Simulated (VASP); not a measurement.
# Hf8CO15 (a cell with a defect) in VASP: a series of runs, part 2 of 2

VASP 6.6.1. The steps go on from the part before.

### Step 4. Single point, PBE

File INCAR:

```
SYSTEM = Hf8CO15
  PREC = Accurate
  ENCUT = 520
  EDIFF = 1E-6
  ISMEAR = 0
  SIGMA = 0.01
  LREAL = .FALSE.
  LASPH = .TRUE.
  NELM = 120
  ALGO = Normal
  ISIF = 2
  LWAVE = .FALSE.
  LCHARG = .TRUE.
  GGA = PE
  LELF = .TRUE.
  LVHAR = .TRUE.
  NBANDS = 105
  GGA_COMPAT = .FALSE.
```

File KPOINTS:

```
Automatic mesh
0
Gamma
  1 1 1
  0.25 0.25 0.25
```

File POSCAR:

```
Hf8CO15
1.0
    0.0000000000      5.0697034800      5.1017273300
    5.2943205200      0.0000000000      5.1017273300
    5.2943205200      5.0697034800      0.0000000000
Hf O C
8 15 1
Direct
    0.2395773660      0.0167492074      0.0173817862
    0.7432788202      0.5129754769      0.5260633843
    0.2883250097      0.4602818349      1.0099353102
    0.7738062844      0.9820444521      0.4868693483
    0.2294517390      0.0180890465      0.5091510212
    0.7245434824      0.5289675945      0.0122008127
    0.2381241293      0.5076773306      0.4619331869
    0.7553990664      0.9924733927      0.9745934931
    0.0203602760      0.3135054429      0.0671581168
    0.5441383711      0.8403952571      0.5284175052
    0.9167576233      0.9495403637      0.1639677277
    0.1023985170      0.3812107911      0.3517681202
    0.6067430309      0.8911114013      0.8462924295
    0.3478694203      0.6548667267      0.1072768196
    0.8311451321      0.1558802733      0.6208304761
    0.1326580440      0.8655615433      0.4000100371
    0.6443896723      0.3524645457      0.9159599413
    0.4064446163      0.0930714335      0.1413983374
    0.8960400928      0.5966092516      0.6482939242
    0.2008540370      0.1580207018      0.7131718267
    0.7282070765      0.6657731706      0.2011660711
    0.1125858037      0.7652319703      0.8122321722
    0.5676867192      0.2896306902      0.3512479454
    0.3955117475      0.4766778400      0.6664174489
```

Potentials or basis: VASP PAW PBE potentials, release 64 (Hf_pv, O, C).

The run is started by

```
cat potpaw_PBE.64/Hf_pv/POTCAR potpaw_PBE.64/O/POTCAR potpaw_PBE.64/C/POTCAR > POTCAR
mpirun -np 1 vasp_std > vasp.out
```

OUTCAR:

```text
SYSTEM = Hf8CO15
   PREC = Accurate
   ENCUT = 520
   EDIFF = 1E-6
   ISMEAR = 0
   LREAL = .FALSE.
   LASPH = .TRUE.
   NELM = 120
   ISIF = 2
   GGA = PE

 ion  position               nearest neighbor table
   1  0.240  0.017  0.017-  20 2.01   9 2.06  14 2.18  18 2.20  11 2.22  13 2.23  16 2.28   3 3.42
                             4 3.44   7 3.46   8 3.49   6 3.57   5 3.57   8 3.74   5 3.76   6 3.76
   2  0.743  0.513  0.526-  21 2.07  10 2.11  19 2.14  15 2.16  12 2.20  24 2.29  17 2.32   7 3.34
                             4 3.42   3 3.46   8 3.51   6 3.56   5 3.61   8 3.73   5 3.73   6 3.77
   3  0.288  0.460  0.010-  22 2.08  12 2.09  17 2.12  14 2.17  18 2.18  24 2.20   9 2.42   7 3.34
                             5 3.41   1 3.42   6 3.42   8 3.45   2 3.46   5 3.82   6 3.82
   4  0.774  0.982  0.487-  23 2.02  16 2.14  11 2.17  13 2.17  10 2.19  15 2.23  19 2.30   2 3.42
                             1 3.44   7 3.46   5 3.50   6 3.54   8 3.55   6 3.69   5 3.72   8 3.78
   5  0.229  0.018  0.509-  10 2.01  20 2.10  22 2.13  16 2.15  12 2.17  18 2.23  15 2.37   3 3.41
                             8 3.45   7 3.46   4 3.50   1 3.57   2 3.61   4 3.72   2 3.73   1 3.76
   6  0.725  0.529  0.012-   9 2.01  21 2.11  17 2.14  13 2.17  19 2.21  14 2.25  23 2.28   8 3.38
                             3 3.42   7 3.45   4 3.54   2 3.56   1 3.57   4 3.69   1 3.76   2 3.77
   7  0.238  0.508  0.462-  19 2.10  14 2.11  23 2.14  24 2.15  16 2.20  12 2.22  20 2.31   3 3.34
                             2 3.34   6 3.45   1 3.46   4 3.46   5 3.46   1 3.78
   8  0.755  0.992  0.975-  11 2.03  18 2.11  15 2.12  21 2.14  17 2.21  13 2.25  22 2.38   6 3.38
                             3 3.45   5 3.45   1 3.49   2 3.51   4 3.55   2 3.73   1 3.74   4 3.78
   9  0.020  0.314  0.067-   6 2.01   1 2.06   3 2.42
  10  0.544  0.840  0.528-   5 2.01   2 2.11   4 2.19
  11  0.917  0.950  0.164-   8 2.03   4 2.17   1 2.22
  12  0.102  0.381  0.352-   3 2.09   5 2.17   2 2.20   7 2.22
  13  0.607  0.891  0.846-   6 2.17   4 2.17   1 2.23   8 2.25
  14  0.348  0.655  0.107-   7 2.11   3 2.17   1 2.18   6 2.25
  15  0.831  0.156  0.621-   8 2.12   2 2.16   4 2.23   5 2.37
  16  0.133  0.866  0.400-   4 2.14   5 2.15   7 2.20   1 2.28
  17  0.644  0.352  0.916-   3 2.12   6 2.14   8 2.21   2 2.32
  18  0.406  0.093  0.141-   8 2.11   3 2.18   1 2.20   5 2.23
  19  0.896  0.597  0.648-   7 2.10   2 2.14   6 2.21   4 2.30
  20  0.201  0.158  0.713-   1 2.01   5 2.10   7 2.31
  21  0.728  0.666  0.201-   2 2.07   6 2.11   8 2.14
  22  0.113  0.765  0.812-   3 2.08   5 2.13   8 2.38
  23  0.568  0.290  0.351-   4 2.02   7 2.14   6 2.28
  24  0.396  0.477  0.666-   7 2.15   3 2.20   2 2.29

  LATTYP: Found a face centered orthorhombic cell.
 ALAT       =    10.1394069600
 B/A-ratio  =     1.0063167107
 C/A-ratio  =     1.0443057549

  Lattice vectors:

 A1 = (  -5.2943205200,   0.0000000000,  -5.1017273300)
 A2 = (  -5.2943205200,   5.0697034800,   0.0000000000)
 A3 = (   0.0000000000,   5.0697034800,  -5.1017273300)

Analysis of symmetry for initial positions (statically):
=====================================================================
 Subroutine PRICEL returns:
 Original cell was already a primitive cell.

 Routine SETGRP: Setting up the symmetry group for a
 face centered orthorhombic supercell.

 Subroutine GETGRP returns: Found  1 space group operations
 (whereof  1 operations were pure point group operations)
 out of a pool of  8 trial point group operations.

The static configuration has the point symmetry C_1 .

Analysis of symmetry for dynamics (positions and initial velocities):
=====================================================================
 Subroutine PRICEL returns:
[... 118 lines left out ...]
   dimension x,y,z NGXF=   108 NGYF=  112 NGZF=  112
   ions per type =               8  15   1
   NGX,Y,Z   is equivalent  to a cutoff of  12.48, 12.66, 12.70 a.u.
   NGXF,Y,Z  is equivalent  to a cutoff of  24.96, 25.32, 25.40 a.u.
 SYSTEM =  Hf8CO15
   PREC   = accura    normal or accurate (medium, high low for compatibility)
   ISTART =      0    job   : 0-new  1-cont  2-samecut
   ICHARG =      2    charge: 1-file 2-atom 10-const
   ISPIN  =      1    spin polarized calculation?
   LNONCOLLINEAR =      F non collinear calculations
   LSORBIT =      F    spin-orbit coupling
   LASPH  =      T    aspherical Exc in radial PAW
   ENCUT  =  520.0 eV  38.22 Ry    6.18 a.u.  13.37 13.67 13.63*2*pi/ulx,y,z
   NELM   =    120;   NELMIN=  2; NELMDL= -5     # of ELM steps
   EDIFF  = 0.1E-05   stopping-criterion for ELM
   LREAL  =      F    real-space projection
   EDIFFG = 0.1E-04   stopping-criterion for IOM
   NSW    =      0    number of steps for IOM
   IBRION =     -1    ionic relax: 0-MD 1-quasi-New 2-CG
   NFREE  =      0    steps in history (QN), initial steepest desc. (CG)
   ISIF   =      2    stress and relaxation
   ISYM   =      2    0-nonsym 1-usesym 2-fastsym
   POTIM  = 0.5000    time-step for ionic-motion
   TEBEG  =    0.0;   TEEND  =   0.0 temperature during run
   PSTRESS=    0.0 pullay stress
   NELECT =     174.0000    total number of electrons
   NUPDOWN=      -1.0000    fix difference up-down
   EMIN   =  10.00;   EMAX   =-10.00  energy-range for DOS
   EFERMI =   0.00;   METHOD = LEGACY
   ISMEAR =     0;   SIGMA  =   0.01  broadening in eV -4-tet -1-fermi 0-gaus
   EFERMI_NEDOS =   21; number of points for ismear=-14 and -15
   IALGO  =     38    algorithm
   IMIX   =      4    mixing-type and parameters
     AMIX     =   0.40;   BMIX     =  1.00
     AMIX_MAG =   1.60;   BMIX_MAG =  1.00
  volume/ion in A,a.u.               =      11.41        77.01
  Fermi-wavevector in a.u.,A,eV,Ry     =   1.407380  2.659562 26.949294  1.980717
  Thomas-Fermi vector in A             =   2.529645
   LORBIT       =      0    0 simple, 1 ext, 2 COOP (PROOUT), +10 PAW based schemes
   GGA     = PE    functional components
   LHFCALC =     F    Hartree Fock is set to
   AEXX    =    0.0000 exact exchange contribution
   IVDW    =     0    specifies the selected vdW correction
   LEPSILON=     F    determine dielectric tensor
   LRPA    =     F    only Hartree local field effects (RPA)
 non-spin polarized calculation
 Gauss-broadening in eV      SIGMA  =   0.01
  energy-cutoff  :      520.00
  volume of cell :      273.87
 maximum number of plane-waves:      7389
 NGX is ok and might be reduce to    54
   NGX = 27   NGY = 27   NGZ = 27

 number of electron     174.0000008 magnetization

 Free energy of the ion-electron system (eV)
  ---------------------------------------------------
  ext. energy  EPLUGINS =         0.00000000
  ---------------------------------------------------
  free energy    TOTEN  =      -238.13847252 eV

  energy without entropy =     -238.13847252  energy(sigma->0) =     -238.13847252

 E-fermi :   4.4233     XC(G=0): -11.6013

 val. band max:        4.3370049895   @ k =   0.0000  -0.2500  -0.0000
 cond. band min:       5.2951133990   @ k =   0.0000  -0.2500  -0.0000
 fundamental gap:      0.9581084095
 Fermi energy:         4.4232867221

 k-point     1 :       0.2500    0.2500    0.2500
  band No.  band energies     occupation
      1     -26.3410      2.00000
      2     -26.3027      2.00000
      3     -26.2809      2.00000
      4     -26.2560      2.00000
      5     -26.2348      2.00000
      6     -26.1856      2.00000
[... 397 lines left out ...]
     98       8.9980      0.00000
     99       9.0653      0.00000
 [bands above 99 left out]

------------------------ aborting loop because EDIFF is reached ----------------------------------------

  FORCE on cell =-STRESS in cart. coord.  units (eV):
  Direction    XX          YY          ZZ          XY          YZ          ZX
  --------------------------------------------------------------------------------------
  -------------------------------------------------------------------------------------
  Total       -5.5730756      1.0080717      1.7272173      5.1098934      2.1484751     -0.9543043
  in kB      -32.6035951      5.8974191     10.1045631     29.8938872     12.5690047     -5.5828691
  external PRESSURE =      -5.5338710 kB  Pullay stress =       0.0000000 kB

 VOLUME and BASIS-vectors are now :
 -----------------------------------------------------------------------------
  energy-cutoff  :      520.00
  volume of cell :      273.87
      direct lattice vectors                 reciprocal lattice vectors
     0.000000000  5.069703480  5.101727330    -0.094440825  0.098625097  0.098006022
     5.294320520  0.000000000  5.101727330     0.094440825 -0.098625097  0.098006022
     5.294320520  5.069703480  0.000000000     0.094440825  0.098625097 -0.098006022

 POSITION                                       TOTAL-FORCE (eV/Angst)
 -----------------------------------------------------------------------------------
      0.18070      1.30271      1.30771         0.164405      0.062534      0.069076
      5.50100      6.43519      6.40907         0.034705     -0.041687      0.213978
      2.48948      1.51209      3.81919         0.068308      0.043899     -0.035713
      7.77690      6.39125      8.95787        -0.025169      0.121214     -0.065736
      2.79138      3.74450      1.26289        -0.131794     -0.135394      0.019818
      2.86512      3.73508      6.39507        -0.112906     -0.121974     -0.018284
[... 16 lines left out ...]
      3.39302      4.65873      4.37380         0.035980      0.077245      0.140219
      6.05191      5.38367      4.44967         0.047176     -0.031576     -0.162789
 -----------------------------------------------------------------------------------
    total drift:                               -0.000497     -0.000111      0.000290

  FREE ENERGIE OF THE ION-ELECTRON SYSTEM (eV)
  ---------------------------------------------------
  free  energy   TOTEN  =      -238.1384725232 eV

  energy  without entropy=     -238.1384725232  energy(sigma->0) =     -238.13847252
```

Wall time 4.7 min (1 thread of Intel Xeon 8481C, shared host); peak memory 0.46 GiB.

Results:

| Item | Value |
| --- | --- |
| Free energy | -238.1385 eV |
| Pressure | -0.6 GPa |
| Largest force | 0.269 eV/Å |
| Band gap on the k mesh | 0.96 eV |

Forces in eV/Å, atoms in the order of the input:
```
Hf   0.164  0.063  0.069
Hf   0.035 -0.042  0.214
Hf   0.068  0.044 -0.036
Hf  -0.025  0.121 -0.066
Hf  -0.132 -0.135  0.020
Hf  -0.113 -0.122 -0.018
Hf  -0.203 -0.162 -0.071
Hf   0.028 -0.010 -0.024
O   -0.027 -0.041  0.118
O    0.074 -0.043  0.089
O    0.024 -0.045 -0.090
O    0.006  0.201  0.031
O   -0.063  0.108  0.027
O    0.049 -0.095  0.054
O   -0.028 -0.039  0.012
O   -0.061 -0.066 -0.020
O    0.014  0.083 -0.056
O   -0.034 -0.080  0.007
O    0.132 -0.129  0.065
O   -0.058  0.097 -0.187
O    0.002  0.015 -0.159
O    0.065  0.232  0.045
O    0.036  0.077  0.140
C    0.047 -0.032 -0.163
```

Levels at points of the mesh, in eV from the valence-band top:
```
           k point  band 85  band 86  band 87  band 88  band 89  band 90
(0.25, 0.25, 0.25)    -1.25    -0.30    -0.03     1.03     3.46     3.66
```

Caveat: spin-orbit coupling is left out, which moves the levels of the heavy elements.

### Step 5. Single point, PBE

File INCAR:

```
PREC = Accurate ; ENCUT = 520
EDIFF = 1E-6 ; ISMEAR = -1
SIGMA = 0.01 ; LREAL = F
LASPH = T ; NELM = 120
ALGO = Normal ; ISIF = 2
LWAVE = F ; LCHARG = F
GGA = PE ; NBANDS = 105
NELECT = 176.0 ; GGA_COMPAT = F
```

File KPOINTS:

```
Automatic mesh
0
Gamma
  1 1 1
```

File POSCAR:

```
Hf8CO15
1.0
    0.0000000000      5.0697034780      5.1017273329
    5.2943205230      0.0000000000      5.1017273329
    5.2943205230      5.0697034780      0.0000000000
Hf O C
8 15 1
Direct
    0.2488075944      0.0171773170      0.0161213354
    0.7208561166      0.5068650318      0.5327349290
    0.2821895288      0.4704317782      0.9864125106
    0.7781386744      0.9765356558      0.4870008528
    0.2234476681      0.0215731273      0.5078454515
    0.7227028110      0.5316328072      0.0088942258
    0.2524557033      0.4924650116      0.4772832296
    0.7568895954      1.0015151342      0.9695620539
    0.0239489691      0.3179195103      0.0614961326
    0.5418477838      0.8376314497      0.5409960014
    0.9144683292      0.9558079057      0.1649523196
    0.1074346682      0.3766147652      0.3501691201
    0.6071126847      0.8943491359      0.8462462065
    0.3523872404      0.6547736744      0.1068977977
    0.8547602763      0.1399970663      0.6122746950
    0.1351204896      0.8642276462      0.3978067224
    0.6497098248      0.3521690734      0.9140985347
    0.4070860885      0.0841429696      0.1536563745
    0.8999421231      0.5956147553      0.6518062019
    0.1980152399      0.1551796697      0.7164360516
    0.7139270370      0.6662875336      0.2076971182
    0.0742120551      0.7852607331      0.8486224143
    0.5824156231      0.2802165928      0.3340594820
    0.4145097503      0.4366981348      0.6770875454
```

The run is started by

```
cat potpaw_PBE.64/Hf_pv/POTCAR potpaw_PBE.64/O/POTCAR potpaw_PBE.64/C/POTCAR > POTCAR
mpirun -np 1 vasp_gam > vasp.out
```

Wall time 80 s (1 thread of Intel Xeon 8481C, shared host); peak memory 0.4 GiB.

It converged, with:

| Property | Result |
| --- | --- |
| Free energy | -227.0952 eV |
| Largest force | 0.530 eV/Å |

Forces in eV/Å, atoms in the order of the input:
```
Hf   0.030 -0.004  0.511
Hf  -0.144 -0.161  0.436
Hf   0.045  0.114  0.237
Hf  -0.045 -0.073  0.343
Hf  -0.206 -0.160  0.403
Hf  -0.163 -0.195  0.224
Hf  -0.285 -0.112  0.433
Hf  -0.080 -0.095  0.277
O    0.055 -0.061 -0.022
O    0.194  0.002 -0.081
O    0.026 -0.038 -0.212
O   -0.003  0.216 -0.198
O    0.008  0.227 -0.214
O    0.156 -0.092  0.002
O    0.083  0.134 -0.165
O    0.103 -0.035 -0.161
O   -0.055  0.088 -0.412
O    0.024 -0.124 -0.135
O    0.347 -0.156 -0.166
O   -0.066  0.186 -0.390
O    0.083  0.067 -0.246
O   -0.045  0.058 -0.055
O   -0.071  0.068  0.045
C    0.008  0.149 -0.453
```

Levels at points of the mesh, in eV from the Fermi level:
| k point | band 86 | band 87 | band 88 | band 89 | band 90 | band 91 |
| --- | --- | --- | --- | --- | --- | --- |
| (0.00, 0.00, 0.00) | -1.08 | -0.71 | -0.26 | 2.35 | 2.35 | 2.47 |

Caveat: the k points lie up to 1.06 Å⁻¹ apart, too coarse for converged energies, forces and pressures; the cell carries a net charge on a neutralising background, which shifts energy and pressure; the cell is charged against a uniform background, so pressure and absolute levels hang on convention; spin-orbit coupling is left out, which moves the levels of the heavy elements.
